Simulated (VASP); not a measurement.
# TiB4Mo (P6/mmm) in VASP: a series of runs

The runs below take TiB4Mo through single point, with PBEsol.

All numbers are computed with VASP 6.6.1; they aren't measurements. Logs are shortened: lines on timing, memory, paths and dates and some standing lists are left out, and cuts for length are marked.

## 1. The cell of the first run

It takes space group P6/mmm (No. 191, hexagonal). Conventional cell: a = 3.053 Å, b = 3.053 Å, c = 6.451 Å, α = 90.00°, β = 90.00°, γ = 120.00°. Within 3.1 Å of Ti (site symmetry 6/mmm) lie 12 B at 2.36 Å and 6 Ti at 3.05 Å. Within 2.5 Å of B (site symmetry 3m) lie 3 B at 1.76 Å and 3 Ti at 2.36 Å and 3 Mo at 2.42 Å. Mo (site symmetry 6/mmm) has 12 B at 2.42 Å and 6 Mo at 3.05 Å and 2 Ti at 3.23 Å within 3.3 Å.

## 2. Single point, PBEsol

INCAR

```
SYSTEM = TiB4Mo
PREC = Accurate
ENCUT = 500
EDIFF = 1E-6
ISMEAR = 0
SIGMA = 0.05
LREAL = .FALSE.
LASPH = .TRUE.
NELM = 120
ALGO = Normal
ISIF = 2
LWAVE = .FALSE.
LCHARG = .FALSE.
GGA = PS
NBANDS = 28
GGA_COMPAT = .FALSE.
```

KPOINTS

```
regular mesh
0
G
  3 3 1
  0 0 0
```

POSCAR

```
TiB4Mo
1.0
    3.0531438900      0.0000000000      0.0000000000
   -1.5265719400      2.6441001700      0.0000000000
    0.0000000000      0.0000000000      6.4505920000
Ti B Mo
1 4 1
Direct
    0.0000000000      0.0000000000      0.5000000000
    0.3333333263      0.6666666679      0.7438019999
    0.3333333263      0.6666666679      0.2561980001
    0.6666666685      0.3333333283      0.7438019999
    0.6666666685      0.3333333283      0.2561980001
    0.0000000000      0.0000000000      0.0000000000
```

Potentials or basis: VASP PAW PBE potentials, release 64 (Ti_sv, B, Mo_sv).

Started as:

```sh
> cat potpaw_PBE.64/Ti_sv/POTCAR potpaw_PBE.64/B/POTCAR potpaw_PBE.64/Mo_sv/POTCAR > POTCAR
> mpirun -np 1 vasp_std > vasp.out
```

OUTCAR:

```text
SYSTEM = TiB4Mo
   PREC = Accurate
   ENCUT = 500
   EDIFF = 1E-6
   ISMEAR = 0
   LREAL = .FALSE.
   LASPH = .TRUE.
   NELM = 120
   ISIF = 2
   GGA = PS

 ion  position               nearest neighbor table
   1  0.000  0.000  0.500-   2 2.36   3 2.36   4 2.36   5 2.36   2 2.36   3 2.36   4 2.36   5 2.36
                             4 2.36   5 2.36   2 2.36   3 2.36
   2  0.333  0.667  0.744-   4 1.76   4 1.76   4 1.76   1 2.36   1 2.36   1 2.36   6 2.42   6 2.42
                             6 2.42
   3  0.333  0.667  0.256-   5 1.76   5 1.76   5 1.76   1 2.36   1 2.36   1 2.36   6 2.42   6 2.42
                             6 2.42
   4  0.667  0.333  0.744-   2 1.76   2 1.76   2 1.76   1 2.36   1 2.36   1 2.36   6 2.42   6 2.42
                             6 2.42
   5  0.667  0.333  0.256-   3 1.76   3 1.76   3 1.76   1 2.36   1 2.36   1 2.36   6 2.42   6 2.42
                             6 2.42
   6  0.000  0.000  0.000-   2 2.42   3 2.42   4 2.42   5 2.42   2 2.42   3 2.42   4 2.42   5 2.42
                             4 2.42   5 2.42   2 2.42   3 2.42

  LATTYP: Found a hexagonal cell.
 ALAT       =     3.0531438900
 C/A-ratio  =     2.1127703876

  Lattice vectors:

 A1 = (   3.0531438900,   0.0000000000,   0.0000000000)
 A2 = (  -1.5265719400,   2.6441001700,   0.0000000000)
 A3 = (   0.0000000000,   0.0000000000,   6.4505920000)

Analysis of symmetry for initial positions (statically):
=====================================================================
 Subroutine PRICEL returns:
 Original cell was already a primitive cell.

 Routine SETGRP: Setting up the symmetry group for a
 hexagonal supercell.

 Subroutine GETGRP returns: Found 24 space group operations
 (whereof 24 operations were pure point group operations)
 out of a pool of 24 trial point group operations.

The static configuration has the point symmetry D_6h.

Analysis of symmetry for dynamics (positions and initial velocities):
=====================================================================
 Subroutine PRICEL returns:
 Original cell was already a primitive cell.

 Routine SETGRP: Setting up the symmetry group for a
 hexagonal supercell.

 Subroutine GETGRP returns: Found 24 space group operations
 (whereof 24 operations were pure point group operations)
 out of a pool of 24 trial point group operations.

The dynamic configuration has the point symmetry D_6h.

 Subroutine INISYM returns: Found 24 space group operations
 (whereof 24 operations are pure point group operations),
 and found     1 'primitive' translations

----------------------------------------------------------------------------------------

                                     Primitive cell

  volume of cell :      52.0745

  direct lattice vectors                    reciprocal lattice vectors
     3.053143890  0.000000000  0.000000000     0.327531239  0.189100248  0.000000000
    -1.526571940  2.644100170  0.000000000     0.000000000  0.378200498  0.000000000
     0.000000000  0.000000000  6.450592000     0.000000000  0.000000000  0.155024531

  length of vectors
     3.053143890  3.053143887  6.450592000     0.378200497  0.378200498  0.155024531

  position of ions in fractional coordinates (direct lattice)
     0.000000000  0.000000000  0.500000000
     0.333333326  0.666666668  0.743802000
     0.333333326  0.666666668  0.256198000
     0.666666668  0.333333328  0.743802000
     0.666666668  0.333333328  0.256198000
     0.000000000  0.000000000  0.000000000

  ion indices of the primitive-cell ions
   primitive index   ion index
                 1           1
                 2           2
                 3           3
                 4           4
                 5           5
                 6           6

----------------------------------------------------------------------------------------

 KPOINTS: regular mesh

Automatic generation of k-mesh.
 Grid dimensions read from file:
 generate k-points for:    3    3    1

 Generating k-lattice:

  Cartesian coordinates                     Fractional coordinates (reciprocal lattice)
     0.109177080  0.063033416  0.000000000     0.333333333 -0.000000000  0.000000000
     0.000000000  0.126066833  0.000000000     0.000000000  0.333333333  0.000000000
     0.000000000  0.000000000  0.155024531     0.000000000  0.000000000  1.000000000

  Length of vectors
     0.126066832  0.126066833  0.155024531

  Shift w.r.t. Gamma in fractional coordinates (k-lattice)
     0.000000000  0.000000000  0.000000000

 Subroutine IBZKPT returns following result:
 ===========================================

 Found      3 irreducible k-points:

 Following reciprocal coordinates:
            Coordinates               Weight
  0.000000  0.000000  0.000000      1.000000
  0.333333  0.000000  0.000000      6.000000
  0.333333  0.333333  0.000000      2.000000
   k-points           NKPTS =      3   k-points in BZ     NKDIM =      3   number of bands    NBANDS=     28
   number of dos      NEDOS =    301   number of ions     NIONS =      6
   total plane-waves  NPLWV =  27648
   dimension x,y,z NGX =    24 NGY =   24 NGZ =   48
   dimension x,y,z NGXF=    48 NGYF=   48 NGZF=   96
   ions per type =               1   4   1
   NGX,Y,Z   is equivalent  to a cutoff of  13.07, 13.07, 12.37 a.u.
   NGXF,Y,Z  is equivalent  to a cutoff of  26.14, 26.14, 24.74 a.u.
 SYSTEM =  TiB4Mo
   PREC   = accura    normal or accurate (medium, high low for compatibility)
   ISTART =      0    job   : 0-new  1-cont  2-samecut
   ICHARG =      2    charge: 1-file 2-atom 10-const
   ISPIN  =      1    spin polarized calculation?
   LNONCOLLINEAR =      F non collinear calculations
   LSORBIT =      F    spin-orbit coupling
   LASPH  =      T    aspherical Exc in radial PAW
   ENCUT  =  500.0 eV  36.75 Ry    6.06 a.u.   5.57  5.57 11.76*2*pi/ulx,y,z
   NELM   =    120;   NELMIN=  2; NELMDL= -5     # of ELM steps
   EDIFF  = 0.1E-05   stopping-criterion for ELM
   LREAL  =      F    real-space projection
   EDIFFG = 0.1E-04   stopping-criterion for IOM
   NSW    =      0    number of steps for IOM
   IBRION =     -1    ionic relax: 0-MD 1-quasi-New 2-CG
   NFREE  =      0    steps in history (QN), initial steepest desc. (CG)
   ISIF   =      2    stress and relaxation
   ISYM   =      2    0-nonsym 1-usesym 2-fastsym
   POTIM  = 0.5000    time-step for ionic-motion
   TEBEG  =    0.0;   TEEND  =   0.0 temperature during run
   PSTRESS=    0.0 pullay stress
   NELECT =      38.0000    total number of electrons
   NUPDOWN=      -1.0000    fix difference up-down
   EMIN   =  10.00;   EMAX   =-10.00  energy-range for DOS
   EFERMI =   0.00;   METHOD = LEGACY
   ISMEAR =     0;   SIGMA  =   0.05  broadening in eV -4-tet -1-fermi 0-gaus
   EFERMI_NEDOS =   21; number of points for ismear=-14 and -15
   IALGO  =     38    algorithm
   IMIX   =      4    mixing-type and parameters
     AMIX     =   0.40;   BMIX     =  1.00
     AMIX_MAG =   1.60;   BMIX_MAG =  1.00
  volume/ion in A,a.u.               =       8.68        58.57
  Fermi-wavevector in a.u.,A,eV,Ry     =   1.473877  2.785223 29.556101  2.172312
  Thomas-Fermi vector in A             =   2.588716
   LORBIT       =      0    0 simple, 1 ext, 2 COOP (PROOUT), +10 PAW based schemes
   GGA     = PS    functional components
   LHFCALC =     F    Hartree Fock is set to
   AEXX    =    0.0000 exact exchange contribution
   IVDW    =     0    specifies the selected vdW correction
   LEPSILON=     F    determine dielectric tensor
   LRPA    =     F    only Hartree local field effects (RPA)
 non-spin polarized calculation
 Gauss-broadening in eV      SIGMA  =   0.05
  energy-cutoff  :      500.00
  volume of cell :       52.07
 maximum number of plane-waves:      1344
 NGX is ok and might be reduce to    24
   NGX = 11   NGY = 11   NGZ = 23

 number of electron      37.9999999 magnetization

 Free energy of the ion-electron system (eV)
  ---------------------------------------------------
  ext. energy  EPLUGINS =         0.00000000
  ---------------------------------------------------
  free energy    TOTEN  =       -51.89269552 eV

  energy without entropy =      -51.86705982  energy(sigma->0) =      -51.87987767

 E-fermi :  11.6004     XC(G=0): -13.1674

 val. band max:       11.5628138035   @ k =   0.3333   0.3333   0.0000
 cond. band min:      11.6067298758   @ k =   0.3333   0.0000   0.0000
 fundamental gap:      0.0439160723
 Fermi energy:        11.6004170628

 k-point     1 :       0.0000    0.0000    0.0000
  band No.  band energies     occupation
      1     -50.6752      2.00000
      2     -45.4588      2.00000
      3     -24.9989      2.00000
      4     -24.5200      2.00000
      5     -24.5200      2.00000
      6     -22.1774      2.00000
[... 20 lines left out ...]
     27      16.1938      0.00000
     28      16.1939      0.00000

 k-point     2 :       0.3333    0.0000    0.0000
  band No.  band energies     occupation
      1     -50.6276      2.00000
      2     -45.4199      2.00000
      3     -24.9314      2.00000
      4     -24.9213      2.00000
      5     -24.6158      2.00000
      6     -22.1178      2.00000
[... 20 lines left out ...]
     27      17.5669      0.00000
     28      17.8275      0.00000

 k-point     3 :       0.3333    0.3333    0.0000
  band No.  band energies     occupation
      1     -50.6037      2.00000
      2     -45.4004      2.00000
      3     -24.9001      2.00000
      4     -24.9001      2.00000
      5     -24.8822      2.00000
      6     -22.0879      2.00000
[... 20 lines left out ...]
     27      17.1568      0.00000
     28      18.0097      0.00000

------------------------ aborting loop because EDIFF is reached ----------------------------------------

  FORCE on cell =-STRESS in cart. coord.  units (eV):
  Direction    XX          YY          ZZ          XY          YZ          ZX
  --------------------------------------------------------------------------------------
  -------------------------------------------------------------------------------------
  Total       -1.0219286     -1.0219286     -1.4693098     -0.0000000      0.0000000     -0.0000000
  in kB      -31.4417263    -31.4417263    -45.2063263     -0.0000001      0.0000000     -0.0000000
  external PRESSURE =     -36.0299263 kB  Pullay stress =       0.0000000 kB

 VOLUME and BASIS-vectors are now :
 -----------------------------------------------------------------------------
  energy-cutoff  :      500.00
  volume of cell :       52.07
      direct lattice vectors                 reciprocal lattice vectors
     3.053143890  0.000000000  0.000000000     0.327531239  0.189100248  0.000000000
    -1.526571940  2.644100170  0.000000000     0.000000000  0.378200498  0.000000000
     0.000000000  0.000000000  6.450592000     0.000000000  0.000000000  0.155024531

 POSITION                                       TOTAL-FORCE (eV/Angst)
 -----------------------------------------------------------------------------------
      0.00000      0.00000      3.22530        -0.000000      0.000000      0.000000
     -0.00000      1.76273      4.79796        -0.000000     -0.000000      0.050134
     -0.00000      1.76273      1.65263        -0.000000     -0.000000     -0.050134
      1.52657      0.88137      4.79796         0.000000      0.000000      0.050134
      1.52657      0.88137      1.65263         0.000000      0.000000     -0.050134
      0.00000      0.00000      0.00000        -0.000000      0.000000      0.000000
 -----------------------------------------------------------------------------------
    total drift:                                0.000000      0.000000      0.000000

  FREE ENERGIE OF THE ION-ELECTRON SYSTEM (eV)
  ---------------------------------------------------
  free  energy   TOTEN  =       -51.8926955207 eV

  energy  without entropy=      -51.8670598161  energy(sigma->0) =      -51.87987767
```

Wall time 4.6 s (1 thread of Intel Xeon 6975P-C (Granite Rapids), shared host); peak memory 0.16 GiB.

Results:

| Item | Value |
| --- | --- |
| Free energy | -51.8927 eV |
| Pressure | -3.6 GPa |
| Largest force | 0.050 eV/Å |
| Band gap on the k mesh | zero (bands 19 and 20 overlap by 1.18 eV) |

Forces on the atoms (eV/Å):
```
Ti   0.000  0.000  0.000
B    0.000  0.000  0.050
B    0.000  0.000 -0.050
B    0.000  0.000  0.050
B    0.000  0.000 -0.050
Mo   0.000  0.000  0.000
```

Caveat: the k points lie up to 0.97 Å⁻¹ apart, too coarse for converged energies and pressures of a metal; the PAW data sets were made with another functional, which shifts forces and pressure a little.

## 3. Single point, PBEsol

INCAR

```
PREC = Accurate
ENCUT = 500
EDIFF = 1E-6
ISMEAR = 0
SIGMA = 0.05
LREAL = F
LASPH = T
NELM = 120
ALGO = Normal
ISIF = 2
LWAVE = F
LCHARG = F
GGA = PS
NBANDS = 28
GGA_COMPAT = F
```

KPOINTS

```
regular mesh
0
Gamma
  4 4 2
```

POSCAR is that of step 2.

Potentials or basis: VASP PAW PBE potentials, release 64 (Ti_sv, B, Mo_sv).

Started as:

```sh
> cat potpaw_PBE.64/Ti_sv/POTCAR potpaw_PBE.64/B/POTCAR potpaw_PBE.64/Mo_sv/POTCAR > POTCAR
> mpirun -np 1 vasp_std > vasp.out
```

OUTCAR:

```text
PREC = Accurate
   ENCUT = 500
   EDIFF = 1E-6
   ISMEAR = 0
   LREAL = F
   LASPH = T
   NELM = 120
   ISIF = 2
   GGA = PS

 ion  position               nearest neighbor table
   1  0.000  0.000  0.500-   2 2.36   3 2.36   4 2.36   5 2.36   2 2.36   3 2.36   4 2.36   5 2.36
                             4 2.36   5 2.36   2 2.36   3 2.36
   2  0.333  0.667  0.744-   4 1.76   4 1.76   4 1.76   1 2.36   1 2.36   1 2.36   6 2.42   6 2.42
                             6 2.42
   3  0.333  0.667  0.256-   5 1.76   5 1.76   5 1.76   1 2.36   1 2.36   1 2.36   6 2.42   6 2.42
                             6 2.42
   4  0.667  0.333  0.744-   2 1.76   2 1.76   2 1.76   1 2.36   1 2.36   1 2.36   6 2.42   6 2.42
                             6 2.42
[... 442 lines left out ...]
  Total       -1.9276718     -1.9276718     -1.7985229     -0.0000000      0.0000000      0.0000000
  in kB      -59.3087724    -59.3087724    -55.3352394     -0.0000001      0.0000000      0.0000000
  external PRESSURE =     -57.9842614 kB  Pullay stress =       0.0000000 kB

 VOLUME and BASIS-vectors are now :
 -----------------------------------------------------------------------------
  energy-cutoff  :      500.00
  volume of cell :       52.07
      direct lattice vectors                 reciprocal lattice vectors
     3.053143890  0.000000000  0.000000000     0.327531239  0.189100248  0.000000000
    -1.526571940  2.644100170  0.000000000     0.000000000  0.378200498  0.000000000
     0.000000000  0.000000000  6.450592000     0.000000000  0.000000000  0.155024531

 POSITION                                       TOTAL-FORCE (eV/Angst)
 -----------------------------------------------------------------------------------
      0.00000      0.00000      3.22530         0.000000      0.000000      0.000000
     -0.00000      1.76273      4.79796         0.000000      0.000000      0.280698
     -0.00000      1.76273      1.65263        -0.000000      0.000000     -0.280698
      1.52657      0.88137      4.79796        -0.000000     -0.000000      0.280698
      1.52657      0.88137      1.65263         0.000000      0.000000     -0.280698
      0.00000      0.00000      0.00000         0.000000      0.000000      0.000000
 -----------------------------------------------------------------------------------
    total drift:                                0.000000      0.000000      0.000000

  FREE ENERGIE OF THE ION-ELECTRON SYSTEM (eV)
  ---------------------------------------------------
  free  energy   TOTEN  =       -52.5417436755 eV

  energy  without entropy=      -52.5311555980  energy(sigma->0) =      -52.53644964
```

OSZICAR:

```text
N       E                     dE             d eps       ncg     rms          rms(c)
DAV:   1     0.345723005215E+03    0.34572E+03   -0.18560E+04   448   0.144E+03
DAV:   2    -0.289099257568E+02   -0.37463E+03   -0.36115E+03   452   0.428E+02
DAV:   3    -0.599549794874E+02   -0.31045E+02   -0.30150E+02   748   0.108E+02
DAV:   4    -0.613666023189E+02   -0.14116E+01   -0.14019E+01   576   0.184E+01
DAV:   5    -0.614289716677E+02   -0.62369E-01   -0.62304E-01   680   0.301E+00    0.340E+01
DAV:   6    -0.530080755224E+02    0.84209E+01   -0.46092E+01   536   0.456E+01    0.638E+00
DAV:   7    -0.535892237004E+02   -0.58115E+00   -0.13638E+01   536   0.171E+01    0.906E+00
DAV:   8    -0.525863104669E+02    0.10029E+01   -0.81725E+00   548   0.175E+01    0.532E+00
DAV:   9    -0.525576063005E+02    0.28704E-01   -0.31274E-01   548   0.377E+00    0.114E+00
DAV:  10    -0.525431542885E+02    0.14452E-01   -0.97424E-02   620   0.185E+00    0.483E-01
DAV:  11    -0.525420800380E+02    0.10743E-02   -0.10385E-02   552   0.740E-01    0.141E-01
DAV:  12    -0.525417408822E+02    0.33916E-03   -0.83876E-04   552   0.241E-01    0.680E-02
DAV:  13    -0.525417711693E+02   -0.30287E-04   -0.39060E-04   588   0.153E-01    0.620E-02
DAV:  14    -0.525417430250E+02    0.28144E-04   -0.11541E-04   580   0.943E-02    0.560E-03
DAV:  15    -0.525417436755E+02   -0.65046E-06   -0.49397E-06   440   0.165E-02
   1 F= -.52541744E+02 E0= -.52536450E+02  d E =-.105881E-01
```

stdout:

```text
POSCAR found type information on POSCAR TiB Mo
 POSCAR found :  3 types and       6 ions
 scaLAPACK will be used
 -----------------------------------------------------------------------------
|                                                                             |
|                                                                             |
|     You enforced a specific xc type in the INCAR file but a different       |
|     I HOPE YOU KNOW WHAT YOU ARE DOING!                                     |
|                                                                             |
 -----------------------------------------------------------------------------

 LDA part: xc-table for (Slater+PW92), standard interpolation
 POSCAR, INCAR and KPOINTS ok, starting setup
 FFT: planning ... GRIDC
 FFT: planning ... GRID_SOFT
 FFT: planning ... GRID
 WAVECAR not read
 entering main loop
```

Wall time 7.1 s (1 thread of Intel Xeon 6975P-C (Granite Rapids), shared host); peak memory 0.17 GiB.

What came out:

```yaml
Free_energy: -52.5417 eV
Pressure: -5.8 GPa
Largest_force: 0.281 eV/Å
Band_gap_on_the_k_mesh: zero (bands 19 and 20 overlap by 1.51 eV)
```

Forces in eV/Å, atoms in the order of the input:
```
Ti   0.000  0.000  0.000
B    0.000  0.000  0.281
B    0.000  0.000 -0.281
B    0.000  0.000  0.281
B    0.000  0.000 -0.281
Mo   0.000  0.000  0.000
```

Levels at points of the mesh, in eV from the Fermi level:
```tsv
k point	band 17	band 18	band 19	band 20	band 21	band 22
(0.00, 0.00, 0.00)	-1.74	-1.39	-1.39	-0.94	-0.94	0.85
(0.50, 0.00, 0.00)	-3.70	-3.59	0.18	1.55	1.63	2.32
(0.00, 0.00, 0.50)	-1.43	-1.31	-1.31	-0.06	-0.04	-0.04
(0.50, 0.00, 0.50)	-3.60	-3.26	0.57	1.03	1.56	1.75
```

Caveat: the k points lie up to 0.59 Å⁻¹ apart, too coarse for converged energies and pressures of a metal; the PAW data sets were made with another functional, which shifts forces and pressure a little.

[end of part 1 of 2]
